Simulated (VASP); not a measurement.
# MgAl2C2 (P-3m1) in VASP: notebook

Runs on MgAl2C2. Level: LDA. Tasks: single point, relaxation of the atoms.

All numbers are computed with VASP 6.6.1; they aren't measurements. Logs are shortened: lines on timing, memory, paths and dates and some standing lists are left out, and cuts for length are marked.

### 1 The structure

The structure is trigonal, space group P-3m1 (No. 164). The conventional cell has a = 3.347 Å, b = 3.347 Å, c = 5.705 Å, α = 90.00°, β = 90.00°, γ = 120.00°. Around Mg (site symmetry -3m) lie 6 C at 2.48 Å and 6 Al at 2.78 Å. Al (site symmetry 3m) is surrounded by 4 C at 1.98 to 2.16 Å. C (site symmetry 3m) is surrounded by 4 Al at 1.98 to 2.16 Å.

The cell comes from a database or a generator and needn't be the stable form of this composition.

### 2 Single point, LDA

Input file INCAR:

```
PREC = Accurate ; ENCUT = 520
EDIFF = 1E-7 ; ISMEAR = 0
SIGMA = 0.01 ; LREAL = False
LASPH = True ; NELM = 100
ALGO = Normal ; ISIF = 2
LWAVE = False ; LCHARG = False
NBANDS = 16
```

Input file KPOINTS:

```
regular mesh
0
Gamma
  3 3 2
```

Input file POSCAR:

```
MgAl2C2
1.0
    3.3469788873     -0.0000000029      0.0000000000
   -1.6734894412      2.8985687438      0.0000000000
    0.0000000000      0.0000000000      5.7052764400
Mg Al C
1 2 2
Direct
    0.0000000000      0.0000000000      0.0000000000
    0.6666666667      0.3333333333      0.3501480131
    0.3333333333      0.6666666667      0.6498519869
    0.3333333333      0.6666666667      0.2719257533
    0.6666666667      0.3333333333      0.7280742467
```

Potentials or basis: VASP PAW LDA potentials, release 64 (Mg, Al, C).

The run is started by

```sh
$ cat potpaw_LDA.64/Mg/POTCAR potpaw_LDA.64/Al/POTCAR potpaw_LDA.64/C/POTCAR > POTCAR
$ mpirun -np 1 vasp_std > vasp.out
```

OUTCAR:

```text
PREC = Accurate
   ENCUT = 520
   EDIFF = 1E-7
   ISMEAR = 0
   LREAL = False
   LASPH = True
   NELM = 100
   ISIF = 2

 ion  position               nearest neighbor table
   1  0.000  0.000  0.000-   4 2.48   5 2.48   5 2.48   4 2.48   5 2.48   4 2.48   2 2.78   3 2.78
                             3 2.78   2 2.78   2 2.78   3 2.78
   2  0.667  0.333  0.350-   4 1.98   4 1.98   4 1.98   5 2.16   3 2.58   3 2.58   3 2.58   1 2.78
                             1 2.78   1 2.78
   3  0.333  0.667  0.650-   5 1.98   5 1.98   5 1.98   4 2.16   2 2.58   2 2.58   2 2.58   1 2.78
                             1 2.78   1 2.78
   4  0.333  0.667  0.272-   2 1.98   2 1.98   2 1.98   3 2.16   1 2.48   1 2.48   1 2.48
   5  0.667  0.333  0.728-   3 1.98   3 1.98   3 1.98   2 2.16   1 2.48   1 2.48   1 2.48

  LATTYP: Found a hexagonal cell.
 ALAT       =     3.3469788873
 C/A-ratio  =     1.7046048488

  Lattice vectors:

 A1 = (   3.3469788873,  -0.0000000029,   0.0000000000)
 A2 = (  -1.6734894412,   2.8985687438,   0.0000000000)
 A3 = (   0.0000000000,   0.0000000000,   5.7052764400)

Analysis of symmetry for initial positions (statically):
=====================================================================
 Subroutine PRICEL returns:
 Original cell was already a primitive cell.

 Routine SETGRP: Setting up the symmetry group for a
 hexagonal supercell.

 Subroutine GETGRP returns: Found 12 space group operations
 (whereof 12 operations were pure point group operations)
 out of a pool of 24 trial point group operations.

The static configuration has the point symmetry D_3d.

Analysis of symmetry for dynamics (positions and initial velocities):
=====================================================================
 Subroutine PRICEL returns:
 Original cell was already a primitive cell.

 Routine SETGRP: Setting up the symmetry group for a
 hexagonal supercell.

 Subroutine GETGRP returns: Found 12 space group operations
 (whereof 12 operations were pure point group operations)
 out of a pool of 24 trial point group operations.

The dynamic configuration has the point symmetry D_3d.

 Subroutine INISYM returns: Found 12 space group operations
 (whereof 12 operations are pure point group operations),
 and found     1 'primitive' translations

----------------------------------------------------------------------------------------

                                     Primitive cell

  volume of cell :      55.3494

  direct lattice vectors                    reciprocal lattice vectors
     3.346978887 -0.000000003  0.000000000     0.298776907  0.172498927  0.000000000
    -1.673489441  2.898568744  0.000000000     0.000000000  0.344997855  0.000000000
     0.000000000  0.000000000  5.705276440     0.000000000  0.000000000  0.175276345

  length of vectors
     3.346978887  3.346978887  5.705276440     0.344997855  0.344997855  0.175276345

  position of ions in fractional coordinates (direct lattice)
     0.000000000  0.000000000  0.000000000
     0.666666667  0.333333333  0.350148013
     0.333333333  0.666666667  0.649851987
     0.333333333  0.666666667  0.271925753
     0.666666667  0.333333333  0.728074247

  ion indices of the primitive-cell ions
   primitive index   ion index
                 1           1
                 2           2
                 3           3
                 4           4
                 5           5

----------------------------------------------------------------------------------------

 KPOINTS: regular mesh

Automatic generation of k-mesh.
 Grid dimensions read from file:
 generate k-points for:    3    3    2

 Generating k-lattice:

  Cartesian coordinates                     Fractional coordinates (reciprocal lattice)
     0.099592302  0.057499642  0.000000000     0.333333333  0.000000000  0.000000000
     0.000000000  0.114999285  0.000000000     0.000000000  0.333333333  0.000000000
     0.000000000  0.000000000  0.087638172     0.000000000  0.000000000  0.500000000

  Length of vectors
     0.114999285  0.114999285  0.087638172

  Shift w.r.t. Gamma in fractional coordinates (k-lattice)
     0.000000000  0.000000000  0.000000000

 Subroutine IBZKPT returns following result:
 ===========================================

 Found      6 irreducible k-points:

 Following reciprocal coordinates:
            Coordinates               Weight
  0.000000  0.000000  0.000000      1.000000
  0.333333  0.000000  0.000000      6.000000
  0.333333  0.333333  0.000000      2.000000
  0.000000  0.000000  0.500000      1.000000
  0.333333  0.000000  0.500000      6.000000
  0.333333  0.333333  0.500000      2.000000
   k-points           NKPTS =      6   k-points in BZ     NKDIM =      6   number of bands    NBANDS=     16
   number of dos      NEDOS =    301   number of ions     NIONS =      5
   total plane-waves  NPLWV =  32928
   dimension x,y,z NGX =    28 NGY =   28 NGZ =   42
   dimension x,y,z NGXF=    56 NGYF=   56 NGZF=   84
   ions per type =               1   2   2
   NGX,Y,Z   is equivalent  to a cutoff of  13.91, 13.91, 12.24 a.u.
   NGXF,Y,Z  is equivalent  to a cutoff of  27.82, 27.82, 24.48 a.u.
 SYSTEM =  unknown system
   PREC   = accura    normal or accurate (medium, high low for compatibility)
   ISTART =      0    job   : 0-new  1-cont  2-samecut
   ICHARG =      2    charge: 1-file 2-atom 10-const
   ISPIN  =      1    spin polarized calculation?
   LNONCOLLINEAR =      F non collinear calculations
   LSORBIT =      F    spin-orbit coupling
   LASPH  =      T    aspherical Exc in radial PAW
   ENCUT  =  520.0 eV  38.22 Ry    6.18 a.u.   6.22  6.22 10.61*2*pi/ulx,y,z
   NELM   =    100;   NELMIN=  2; NELMDL= -5     # of ELM steps
   EDIFF  = 0.1E-06   stopping-criterion for ELM
   LREAL  =      F    real-space projection
   EDIFFG = 0.1E-05   stopping-criterion for IOM
   NSW    =      0    number of steps for IOM
   IBRION =     -1    ionic relax: 0-MD 1-quasi-New 2-CG
   NFREE  =      0    steps in history (QN), initial steepest desc. (CG)
   ISIF   =      2    stress and relaxation
   ISYM   =      2    0-nonsym 1-usesym 2-fastsym
   POTIM  = 0.5000    time-step for ionic-motion
   TEBEG  =    0.0;   TEEND  =   0.0 temperature during run
   PSTRESS=    0.0 pullay stress
   NELECT =      16.0000    total number of electrons
   NUPDOWN=      -1.0000    fix difference up-down
   EMIN   =  10.00;   EMAX   =-10.00  energy-range for DOS
   EFERMI =   0.00;   METHOD = LEGACY
   ISMEAR =     0;   SIGMA  =   0.01  broadening in eV -4-tet -1-fermi 0-gaus
   EFERMI_NEDOS =   21; number of points for ismear=-14 and -15
   IALGO  =     38    algorithm
   IMIX   =      4    mixing-type and parameters
     AMIX     =   0.40;   BMIX     =  1.00
     AMIX_MAG =   1.60;   BMIX_MAG =  1.00
  volume/ion in A,a.u.               =      11.07        74.70
  Fermi-wavevector in a.u.,A,eV,Ry     =   1.082456  2.045546 15.942107  1.171712
  Thomas-Fermi vector in A             =   2.218498
   LORBIT       =      0    0 simple, 1 ext, 2 COOP (PROOUT), +10 PAW based schemes
   GGA     = CA    functional components
   LHFCALC =     F    Hartree Fock is set to
   AEXX    =    0.0000 exact exchange contribution
   IVDW    =     0    specifies the selected vdW correction
   LEPSILON=     F    determine dielectric tensor
   LRPA    =     F    only Hartree local field effects (RPA)
 non-spin polarized calculation
 Gauss-broadening in eV      SIGMA  =   0.01
  energy-cutoff  :      520.00
  volume of cell :       55.35
 maximum number of plane-waves:      1509
 NGX is ok and might be reduce to    28
   NGX = 13   NGY = 13   NGZ = 21

 number of electron      16.0000001 magnetization

 Free energy of the ion-electron system (eV)
  ---------------------------------------------------
  ext. energy  EPLUGINS =         0.00000000
  ---------------------------------------------------
  free energy    TOTEN  =       -30.74030506 eV

  energy without entropy =      -30.74030506  energy(sigma->0) =      -30.74030506

 E-fermi :   6.7642     XC(G=0): -11.1018

 val. band max:        6.7144806502   @ k =   0.0000   0.0000   0.0000
 cond. band min:       9.2713034052   @ k =   0.3333   0.3333   0.0000
 fundamental gap:      2.5568227550
 Fermi energy:         6.7641724631

 k-point     1 :       0.0000    0.0000    0.0000
  band No.  band energies     occupation
      1      -6.5020      2.00000
      2      -3.7629      2.00000
      3       0.2770      2.00000
      4       5.7804      2.00000
      5       5.7804      2.00000
      6       6.6761      2.00000
[... 8 lines left out ...]
     15      14.9405      0.00000
     16      16.1993      0.00000

 k-point     2 :       0.3333    0.0000    0.0000
  band No.  band energies     occupation
      1      -4.9994      2.00000
      2      -2.8476      2.00000
      3       1.4138      2.00000
      4       1.8851      2.00000
      5       3.0786      2.00000
      6       4.5384      2.00000
[... 8 lines left out ...]
     15      16.1808      0.00000
     16      17.2260      0.00000

 k-point     3 :       0.3333    0.3333    0.0000
  band No.  band energies     occupation
      1      -3.0652      2.00000
      2      -3.0652      2.00000
      3       1.1206      2.00000
      4       2.1000      2.00000
      5       2.1000      2.00000
      6       3.5005      2.00000
[... 8 lines left out ...]
     15      15.9579      0.00000
     16      17.8024      0.00000

 k-point     4 :       0.0000    0.0000    0.5000
  band No.  band energies     occupation
      1      -6.1411      2.00000
      2      -4.6917      2.00000
      3       2.8334      2.00000
      4       3.5506      2.00000
      5       5.9591      2.00000
      6       5.9591      2.00000
[... 8 lines left out ...]
     15      14.2527      0.00000
     16      14.7419      0.00000

 k-point     5 :       0.3333    0.0000    0.5000
  band No.  band energies     occupation
      1      -4.6968      2.00000
      2      -3.4425      2.00000
      3       1.1954      2.00000
      4       2.2904      2.00000
      5       4.2420      2.00000
      6       4.7556      2.00000
[... 8 lines left out ...]
     15      16.5237      0.00000
     16      16.7382      0.00000

 k-point     6 :       0.3333    0.3333    0.5000
  band No.  band energies     occupation
      1      -2.9887      2.00000
      2      -2.9887      2.00000
      3       1.3063      2.00000
      4       1.3063      2.00000
      5       1.5130      2.00000
      6       2.6935      2.00000
[... 8 lines left out ...]
     15      16.3048      0.00000
     16      16.7485      0.00000

------------------------ aborting loop because EDIFF is reached ----------------------------------------

  FORCE on cell =-STRESS in cart. coord.  units (eV):
  Direction    XX          YY          ZZ          XY          YZ          ZX
  --------------------------------------------------------------------------------------
  -------------------------------------------------------------------------------------
  Total        0.4228985      0.4228985     -0.6273608     -0.0000000      0.0000000      0.0000000
  in kB       12.2414672     12.2414672    -18.1599521     -0.0000000      0.0000000      0.0000000
  external PRESSURE =       2.1076608 kB  Pullay stress =       0.0000000 kB

 VOLUME and BASIS-vectors are now :
 -----------------------------------------------------------------------------
  energy-cutoff  :      520.00
  volume of cell :       55.35
      direct lattice vectors                 reciprocal lattice vectors
     3.346978887 -0.000000003  0.000000000     0.298776907  0.172498927  0.000000000
    -1.673489441  2.898568744  0.000000000     0.000000000  0.344997855  0.000000000
     0.000000000  0.000000000  5.705276440     0.000000000  0.000000000  0.175276345

 POSITION                                       TOTAL-FORCE (eV/Angst)
 -----------------------------------------------------------------------------------
      0.00000      0.00000      0.00000         0.000000     -0.000000      0.000000
      1.67349      0.96619      1.99769        -0.000000     -0.000000      0.002051
      0.00000      1.93238      3.70759        -0.000000     -0.000000     -0.002051
      0.00000      1.93238      1.55141         0.000000     -0.000000     -0.033728
      1.67349      0.96619      4.15386        -0.000000      0.000000      0.033728
 -----------------------------------------------------------------------------------
    total drift:                                0.000000     -0.000000      0.000000

  FREE ENERGIE OF THE ION-ELECTRON SYSTEM (eV)
  ---------------------------------------------------
  free  energy   TOTEN  =       -30.7403050555 eV

  energy  without entropy=      -30.7403050555  energy(sigma->0) =      -30.74030506
```

Wall time 5 s (1 thread of AMD EPYC 9R45 (Zen 5), shared host); peak memory 0.12 GiB.

Results:

| Quantity | Value |
| --- | --- |
| Free energy | -30.7403 eV |
| Pressure | 0.2 GPa |
| Largest force | 0.034 eV/Å |
| Band gap on the k mesh | 2.56 eV, indirect (least direct gap 3.43 eV) |

Forces in eV/Å, atoms in the order of the input:
```
Mg   0.000  0.000  0.000
Al   0.000  0.000  0.002
Al   0.000  0.000 -0.002
C    0.000  0.000 -0.034
C    0.000  0.000  0.034
```

Stress tensor (GPa, compression positive):
```
 1.22  0.00  0.00
 0.00  1.22  0.00
 0.00  0.00 -1.82
```

Caveat: the k mesh is coarse (spacing up to 0.72 Å⁻¹), so the values aren't converged; an odd mesh through Γ misses points on the zone boundary, where band edges often lie. As with any semilocal functional, this LDA gap is likely too small.

[end of part 1 of 2]
